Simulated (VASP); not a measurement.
DyCuTe2, 4 atoms in the cell. The structure is trigonal, space group P3m1 (No. 156). Conventional cell: a = 4.340 Å, b = 4.340 Å, c = 6.885 Å, α = 90.00°, β = 90.00°, γ = 120.00°. Cu (site symmetry 3m) has 4 Te at 2.59 to 2.62 Å as nearest neighbours. Dy (site symmetry 3m) is surrounded by 6 Te at 3.02 to 3.14 Å. Te (site symmetry 3m) is surrounded by 1 Cu at 2.62 Å. Around Te (site symmetry 3m) lie 3 Cu at 2.59 Å. The cell comes from a database or a generator and needn't be the stable form of this composition.

| Quantity | Value |
| --- | --- |
| Program | VASP 6.6.1 |
| Task | single point |
| Functional | PBEsol |
| Potentials or basis | VASP PAW PBE potentials, release 64 (Cu, Dy, Te) |
| Cutoff | 520 eV |
| k mesh | 5 × 5 × 3 |
| Occupations | gaussian, width 0.05 eV |
| Spin | collinear spin, antiferromagnetic start |
| Starting moments | [0.6, -5.0, 0.0, 0.0] μB |
| Hubbard terms | Cu d U = 3 eV, Dy f U = 3 eV |
| Further INCAR settings | ALGO = Normal; EDIFF = 1e-06; NBANDS = 34 |

Potentials or basis: VASP PAW PBE potentials, release 64 (Cu, Dy, Te).

The run is started by

```sh
$ cat potpaw_PBE.64/Cu/POTCAR potpaw_PBE.64/Dy/POTCAR potpaw_PBE.64/Te/POTCAR > POTCAR
$ mpirun -np 1 vasp_std > vasp.out
```

Hardware: 1 thread of Intel(R) Xeon(R) 6975P-C (Granite Rapids) (shared host).

Problem. How long does it take, and how much memory?

Solution. Wall time 2.3 min on 1 thread of Intel(R) Xeon(R) 6975P-C (Granite Rapids) (shared host), peak memory 0.32 GiB. Counts: scf iterations 39, k points 12.
